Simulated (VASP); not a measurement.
# TePb (Fm-3m) in VASP: single point with HSE06

Aim: the single point of TePb with HSE06.

All numbers are computed with VASP 6.6.1; they aren't measurements. Logs are shortened: lines on timing, memory, paths and dates and some standing lists are left out, and cuts for length are marked.

### 1 The cell of the first run

It takes space group Fm-3m (No. 225, cubic). The conventional cell has a = 6.462 Å, b = 6.462 Å, c = 6.462 Å, α = 90.00°, β = 90.00°, γ = 90.00°. Within 4.3 Å of Te (site symmetry m-3m) lie 6 Pb at 3.23 Å. Within 4.3 Å of Pb (site symmetry m-3m) lie 6 Te at 3.23 Å.

### 2 Single point, HSE06

POSCAR reads:

```
TePb
1.0
    0.0000000000      3.2310000000      3.2310000000
    3.2310000000      0.0000000000      3.2310000000
    3.2310000000      3.2310000000      0.0000000000
Te Pb
1 1
Direct
    0.5000000000      0.5000000000      0.5000000000
    0.0000000000      0.0000000000      0.0000000000
```

INCAR.step1 reads:

```
SYSTEM = TePb
  PREC = Accurate
  ENCUT = 520
  EDIFF = 1E-5
  ISMEAR = 0
  SIGMA = 0.01
  LREAL = .FALSE.
  LASPH = .TRUE.
  NELM = 80
  ALGO = Normal
  ISIF = 2
  LWAVE = .TRUE.
  LCHARG = .FALSE.
  GGA = PE
  NBANDS = 17
  LUSENCCL = .FALSE.
```

INCAR.step2 reads:

```
SYSTEM = TePb
  PREC = Accurate
  ENCUT = 520
  EDIFF = 1E-6
  ISMEAR = 0
  SIGMA = 0.01
  LREAL = .FALSE.
  LASPH = .TRUE.
  NELM = 80
  ALGO = Normal
  ISIF = 2
  LWAVE = .FALSE.
  LCHARG = .FALSE.
  GGA = PE
  LHFCALC = .TRUE.
  HFSCREEN = 0.2079
  PRECFOCK = Normal
  ISTART = 1
  NBANDS = 17
  LUSENCCL = .FALSE.
```

KPOINTS reads:

```
regular mesh
0
G
  4 4 4
  0 0 0
```

Potentials or basis: VASP PAW PBE potentials, release 64 (Te, Pb_d).

The run is started by

```console
cat potpaw_PBE.64/Te/POTCAR potpaw_PBE.64/Pb_d/POTCAR > POTCAR
cp INCAR.step1 INCAR
mpirun -np 1 vasp_std > vasp.out
cp INCAR.step2 INCAR
mpirun -np 1 vasp_std > vasp.out
```

OUTCAR:

```text
SYSTEM = TePb
   PREC = Accurate
   ENCUT = 520
   EDIFF = 1E-6
   ISMEAR = 0
   LREAL = .FALSE.
   LASPH = .TRUE.
   NELM = 80
   ISIF = 2
   GGA = PE
   LHFCALC = .TRUE.
   HFSCREEN = 0.2079
   PRECFOCK = Normal
   ISTART = 1

 ion  position               nearest neighbor table
   1  0.500  0.500  0.500-   2 3.23   2 3.23   2 3.23   2 3.23   2 3.23   2 3.23
   2  0.000  0.000  0.000-   1 3.23   1 3.23   1 3.23   1 3.23   1 3.23   1 3.23

  LATTYP: Found a face centered cubic cell.
 ALAT       =     6.4620000000

  Lattice vectors:

 A1 = (   0.0000000000,   3.2310000000,   3.2310000000)
 A2 = (   3.2310000000,   0.0000000000,   3.2310000000)
 A3 = (   3.2310000000,   3.2310000000,   0.0000000000)

Analysis of symmetry for initial positions (statically):
=====================================================================
 Subroutine PRICEL returns:
 Original cell was already a primitive cell.

 Routine SETGRP: Setting up the symmetry group for a
 face centered cubic supercell.

 Subroutine GETGRP returns: Found 48 space group operations
 (whereof 48 operations were pure point group operations)
 out of a pool of 48 trial point group operations.

The static configuration has the point symmetry O_h .

Analysis of symmetry for dynamics (positions and initial velocities):
=====================================================================
 Subroutine PRICEL returns:
 Original cell was already a primitive cell.

 Routine SETGRP: Setting up the symmetry group for a
 face centered cubic supercell.

 Subroutine GETGRP returns: Found 48 space group operations
 (whereof 48 operations were pure point group operations)
 out of a pool of 48 trial point group operations.

The dynamic configuration has the point symmetry O_h .

 Subroutine INISYM returns: Found 48 space group operations
 (whereof 48 operations are pure point group operations),
 and found     1 'primitive' translations

----------------------------------------------------------------------------------------

                                     Primitive cell

  volume of cell :      67.4592

  direct lattice vectors                    reciprocal lattice vectors
     0.000000000  3.231000000  3.231000000    -0.154750851  0.154750851  0.154750851
     3.231000000  0.000000000  3.231000000     0.154750851 -0.154750851  0.154750851
     3.231000000  3.231000000  0.000000000     0.154750851  0.154750851 -0.154750851

  length of vectors
     4.569324020  4.569324020  4.569324020     0.268036337  0.268036337  0.268036337

  position of ions in fractional coordinates (direct lattice)
     0.500000000  0.500000000  0.500000000
     0.000000000  0.000000000  0.000000000

  ion indices of the primitive-cell ions
   primitive index   ion index
                 1           1
                 2           2

----------------------------------------------------------------------------------------

 KPOINTS: regular mesh

Automatic generation of k-mesh.
 Grid dimensions read from file:
 generate k-points for:    4    4    4

 Generating k-lattice:

  Cartesian coordinates                     Fractional coordinates (reciprocal lattice)
    -0.038687713  0.038687713  0.038687713     0.250000000  0.000000000  0.000000000
     0.038687713 -0.038687713  0.038687713     0.000000000  0.250000000  0.000000000
     0.038687713  0.038687713 -0.038687713     0.000000000  0.000000000  0.250000000

  Length of vectors
     0.067009084  0.067009084  0.067009084

  Shift w.r.t. Gamma in fractional coordinates (k-lattice)
     0.000000000  0.000000000  0.000000000

 Subroutine IBZKPT returns following result:
 ===========================================

 Found      8 irreducible k-points:

 Following reciprocal coordinates:
            Coordinates               Weight
  0.000000  0.000000  0.000000      1.000000
  0.250000  0.000000  0.000000      8.000000
  0.500000  0.000000  0.000000      4.000000
  0.250000  0.250000  0.000000      6.000000
  0.500000  0.250000  0.000000     24.000000
 -0.250000  0.250000  0.000000     12.000000
  0.500000  0.500000  0.000000      3.000000
 -0.250000  0.500000  0.250000      6.000000
   k-points           NKPTS =      8   k-points in BZ     NKDIM =     64   number of bands    NBANDS=     17
   number of dos      NEDOS =    301   number of ions     NIONS =      2
   total plane-waves  NPLWV =  46656
   dimension x,y,z NGX =    36 NGY =   36 NGZ =   36
   dimension x,y,z NGXF=    72 NGYF=   72 NGZF=   72
   ions per type =               1   1
   NGX,Y,Z   is equivalent  to a cutoff of  13.10, 13.10, 13.10 a.u.
   NGXF,Y,Z  is equivalent  to a cutoff of  26.20, 26.20, 26.20 a.u.
 SYSTEM =  TePb
   PREC   = accura    normal or accurate (medium, high low for compatibility)
   ISTART =      1    job   : 0-new  1-cont  2-samecut
   ICHARG =      0    charge: 1-file 2-atom 10-const
   ISPIN  =      1    spin polarized calculation?
   LNONCOLLINEAR =      F non collinear calculations
   LSORBIT =      F    spin-orbit coupling
   LASPH  =      T    aspherical Exc in radial PAW
   ENCUT  =  520.0 eV  38.22 Ry    6.18 a.u.   8.50  8.50  8.50*2*pi/ulx,y,z
   NELM   =     80;   NELMIN=  2; NELMDL=  0     # of ELM steps
   EDIFF  = 0.1E-05   stopping-criterion for ELM
   LREAL  =      F    real-space projection
   EDIFFG = 0.1E-04   stopping-criterion for IOM
   NSW    =      0    number of steps for IOM
   IBRION =     -1    ionic relax: 0-MD 1-quasi-New 2-CG
   NFREE  =      0    steps in history (QN), initial steepest desc. (CG)
   ISIF   =      2    stress and relaxation
   ISYM   =      3    0-nonsym 1-usesym 2-fastsym
   POTIM  = 0.5000    time-step for ionic-motion
   TEBEG  =    0.0;   TEEND  =   0.0 temperature during run
   PSTRESS=    0.0 pullay stress
   NELECT =      20.0000    total number of electrons
   NUPDOWN=      -1.0000    fix difference up-down
   EMIN   =  10.00;   EMAX   =-10.00  energy-range for DOS
   EFERMI =   0.00;   METHOD = LEGACY
   ISMEAR =     0;   SIGMA  =   0.01  broadening in eV -4-tet -1-fermi 0-gaus
   EFERMI_NEDOS =   21; number of points for ismear=-14 and -15
   IALGO  =     38    algorithm
   IMIX   =      1    mixing-type and parameters
     AMIX     =   0.40;   BMIX     =  1.00
     AMIX_MAG =   1.60;   BMIX_MAG =  1.00
  volume/ion in A,a.u.               =      33.73       227.62
  Fermi-wavevector in a.u.,A,eV,Ry     =   1.091619  2.062861 16.213147  1.191633
  Thomas-Fermi vector in A             =   2.227868
   LORBIT       =      0    0 simple, 1 ext, 2 COOP (PROOUT), +10 PAW based schemes
   GGA     = PE    functional components
   LHFCALC =     T    Hartree Fock is set to
   PRECFOCK=normal    Normal, Fast or Accurate (Low or Medium for compatibility)
   ENCUT4O =  -1.0   cutoff for four orbital integrals eV
   NKREDX  =     1    reduce k-point grid by
   NKREDY  =     1    reduce k-point grid by
   NKREDZ  =     1    reduce k-point grid by
   AEXX    =    0.2500 exact exchange contribution
   HFSCREEN=    0.2079 screening length (either q_TF or 0.3 A-1)
   HFSCREENC=   0.2079 screening length for correlation (either q_TF or 0.3 A-1)
   ENCUTFOCK=  -1.0 apply spherical cutoff to Coloumb kernel
   IVDW    =     0    specifies the selected vdW correction
   LEPSILON=     F    determine dielectric tensor
   LRPA    =     F    only Hartree local field effects (RPA)
 non-spin polarized calculation
 Gauss-broadening in eV      SIGMA  =   0.01
  energy-cutoff  :      520.00
  volume of cell :       67.46
 maximum number of plane-waves:      1837
 NGX is ok and might be reduce to    36
  NGX = 28; NGY = 28; NGZ = 28

 number of electron      20.0000003 magnetization

 Free energy of the ion-electron system (eV)
  ---------------------------------------------------
  ext. energy  EPLUGINS =         0.00000000
  ---------------------------------------------------
  free energy    TOTEN  =        -8.96425976 eV

  energy without entropy =       -8.96425976  energy(sigma->0) =       -8.96425976

 E-fermi :   5.3998     XC(G=0):  -7.7616

 val. band max:        5.3536745903   @ k =   0.5000   0.0000   0.0000
 cond. band min:       6.4337921663   @ k =   0.5000   0.0000   0.0000
 fundamental gap:      1.0801175761
 Fermi energy:         5.3998281754

 k-point     1 :       0.0000    0.0000    0.0000
  band No.  band energies     occupation
      1     -13.2059      2.00000
      2     -13.2059      2.00000
      3     -13.1881      2.00000
      4     -13.1881      2.00000
      5     -13.1881      2.00000
      6      -7.9268      2.00000
[... 9 lines left out ...]
     16      11.7165      0.00000
     17      13.3529      0.00000

 k-point     2 :       0.2500    0.0000    0.0000
  band No.  band energies     occupation
      1     -13.2143      2.00000
      2     -13.2143      2.00000
      3     -13.1870      2.00000
      4     -13.1802      2.00000
      5     -13.1802      2.00000
      6      -7.3508      2.00000
[... 9 lines left out ...]
     16      12.8902      0.00000
     17      16.4461      0.00000

 k-point     3 :       0.5000    0.0000    0.0000
  band No.  band energies     occupation
      1     -13.2235      2.00000
      2     -13.2235      2.00000
      3     -13.1863      2.00000
      4     -13.1713      2.00000
      5     -13.1713      2.00000
      6      -6.3379      2.00000
[... 9 lines left out ...]
     16      15.4048      0.00000
     17      15.4048      0.00000

 k-point     4 :       0.2500    0.2500    0.0000
  band No.  band energies     occupation
      1     -13.2350      2.00000
      2     -13.2004      2.00000
      3     -13.1930      2.00000
      4     -13.1757      2.00000
      5     -13.1757      2.00000
      6      -7.1680      2.00000
[... 9 lines left out ...]
     16      14.5396      0.00000
     17      14.5396      0.00000

 k-point     5 :       0.5000    0.2500    0.0000
  band No.  band energies     occupation
      1     -13.2472      2.00000
      2     -13.2086      2.00000
      3     -13.1885      2.00000
      4     -13.1717      2.00000
      5     -13.1675      2.00000
      6      -6.2223      2.00000
[... 9 lines left out ...]
     16      15.8397      0.00000
     17      16.6814      0.00000

 k-point     6 :      -0.2500    0.2500    0.0000
  band No.  band energies     occupation
      1     -13.2272      2.00000
      2     -13.2199      2.00000
      3     -13.1818      2.00000
      4     -13.1764      2.00000
      5     -13.1746      2.00000
      6      -6.5367      2.00000
[... 9 lines left out ...]
     16      14.6969      0.00000
     17      15.5135      0.00000

 k-point     7 :       0.5000    0.5000    0.0000
  band No.  band energies     occupation
      1     -13.2729      2.00000
      2     -13.1980      2.00000
      3     -13.1949      2.00000
      4     -13.1622      2.00000
      5     -13.1622      2.00000
      6      -6.0451      2.00000
[... 9 lines left out ...]
     16      17.0515      0.00000
     17      17.2870      0.00000

 k-point     8 :      -0.2500    0.5000    0.2500
  band No.  band energies     occupation
      1     -13.2535      2.00000
      2     -13.2099      2.00000
      3     -13.1808      2.00000
      4     -13.1808      2.00000
      5     -13.1622      2.00000
      6      -5.8772      2.00000
[... 9 lines left out ...]
     16      17.2442      0.00000
     17      17.2922      0.00000

------------------------ aborting loop because EDIFF is reached ----------------------------------------

  FORCE on cell =-STRESS in cart. coord.  units (eV):
  Direction    XX          YY          ZZ          XY          YZ          ZX
  --------------------------------------------------------------------------------------
  -------------------------------------------------------------------------------------
  Total        0.3982520      0.3982520      0.3982520     -0.0000000     -0.0000000      0.0000000
  in kB        9.4586177      9.4586177      9.4586177     -0.0000000     -0.0000000      0.0000000
  external PRESSURE =       9.4586177 kB  Pullay stress =       0.0000000 kB

 VOLUME and BASIS-vectors are now :
 -----------------------------------------------------------------------------
  energy-cutoff  :      520.00
  volume of cell :       67.46
      direct lattice vectors                 reciprocal lattice vectors
     0.000000000  3.231000000  3.231000000    -0.154750851  0.154750851  0.154750851
     3.231000000  0.000000000  3.231000000     0.154750851 -0.154750851  0.154750851
     3.231000000  3.231000000  0.000000000     0.154750851  0.154750851 -0.154750851

 POSITION                                       TOTAL-FORCE (eV/Angst)
 -----------------------------------------------------------------------------------
      3.23100      3.23100      3.23100         0.000000     -0.000000     -0.000000
      0.00000      0.00000      0.00000         0.000000      0.000000      0.000000
 -----------------------------------------------------------------------------------
    total drift:                                0.000000     -0.000001     -0.000000

  FREE ENERGIE OF THE ION-ELECTRON SYSTEM (eV)
  ---------------------------------------------------
  free  energy   TOTEN  =        -8.9642597635 eV

  energy  without entropy=       -8.9642597635  energy(sigma->0) =       -8.96425976
```

Run time: 7.2 min. Hardware: 1 × NVIDIA H100 80GB with 1 thread of AMD EPYC 7R13 (Zen 3), shared host; peak memory 1.3 GiB.

Results:

```yaml
Free_energy: -8.9643 eV
Pressure: 0.9 GPa
Band_gap_on_the_k_mesh: 1.08 eV, direct
```

Caveat: the k points lie up to 0.42 Å⁻¹ apart; the PAW data sets were made with another functional, which shifts forces and pressure a little; spin-orbit coupling is left out, which moves the levels of the heavy elements.
